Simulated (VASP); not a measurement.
Set up this calculation in VASP 6.6.1, as the native input.

- Task: single point
- Functional: PBE
- Potentials or basis: VASP PAW PBE potentials, release 64 (Sn_d, Ir)
- Cutoff: 520 eV
- k mesh: 2 × 2 × 3
- Occupations: fermi-dirac, width 0.05 eV
- Spin: no spin polarisation
- Dipole correction: no
- Further INCAR settings: LREAL = Auto; ALGO = Fast; EDIFF = 1e-06; NBANDS = 98

The structure of Sn7Ir8 (a cell with a defect) lies in POSCAR:

```
Sn7Ir8
1.0
    7.9667443400      0.0000000100      0.0000000000
   -3.9833721800      6.8994007600      0.0000000000
    0.0000000000      0.0000000000      5.5607074800
Sn Ir
7 8
Direct
    0.1670039209      0.3359162743      0.2549389633
    0.3699786036      0.1987034880      0.7298776306
    0.1680101729      0.8119121056      0.2624766732
    0.3103383744      0.6758563764      0.7522683067
    0.6487239775      0.3468593979      0.2515568397
    0.8397930603      0.1461677654      0.7634604077
    0.7011789709      0.8573717050      0.2296112508
    0.0390828041      0.0015837607     -0.0111753766
    0.0175080397     -0.0067568187      0.5138272442
   -0.0237816816      0.4880694886     -0.0076999195
   -0.0274731798      0.4801025648      0.5145008994
    0.4997235504      0.0086481416      0.0027717696
    0.5166868743      0.0040057095      0.4952163029
    0.5012951865      0.5246887550     -0.0114397314
    0.5110024913      0.5410848166      0.5095851580
```

These files were run (other wordings do the same):

INCAR

```
PREC = Accurate
ENCUT = 520
EDIFF = 1E-6
ISMEAR = -1
SIGMA = 0.05
LREAL = Auto
LASPH = True
NELM = 60
ALGO = Fast
ISIF = 2
LWAVE = False
LCHARG = False
GGA = PE
NBANDS = 98
```

KPOINTS

```
regular mesh
0
Gamma
  2 2 3
```

Potentials or basis: VASP PAW PBE potentials, release 64 (Sn_d, Ir).

Run with:

```sh
$ cat potpaw_PBE.64/Sn_d/POTCAR potpaw_PBE.64/Ir/POTCAR > POTCAR
$ mpirun -np 1 vasp_std > vasp.out
```

It gave:

* Pressure: 1.0 GPa
* Largest force: 0.173 eV/Å
* Band gap on the k mesh: none (metal or under the smearing width)

Caveat: the k mesh is coarse (spacing up to 0.46 Å⁻¹), so the values aren't converged.

Run time: 5.9 min on 1 thread of AMD EPYC 9R45 96-Core Processor (Zen 5) (shared host), peak memory 0.43 GiB.
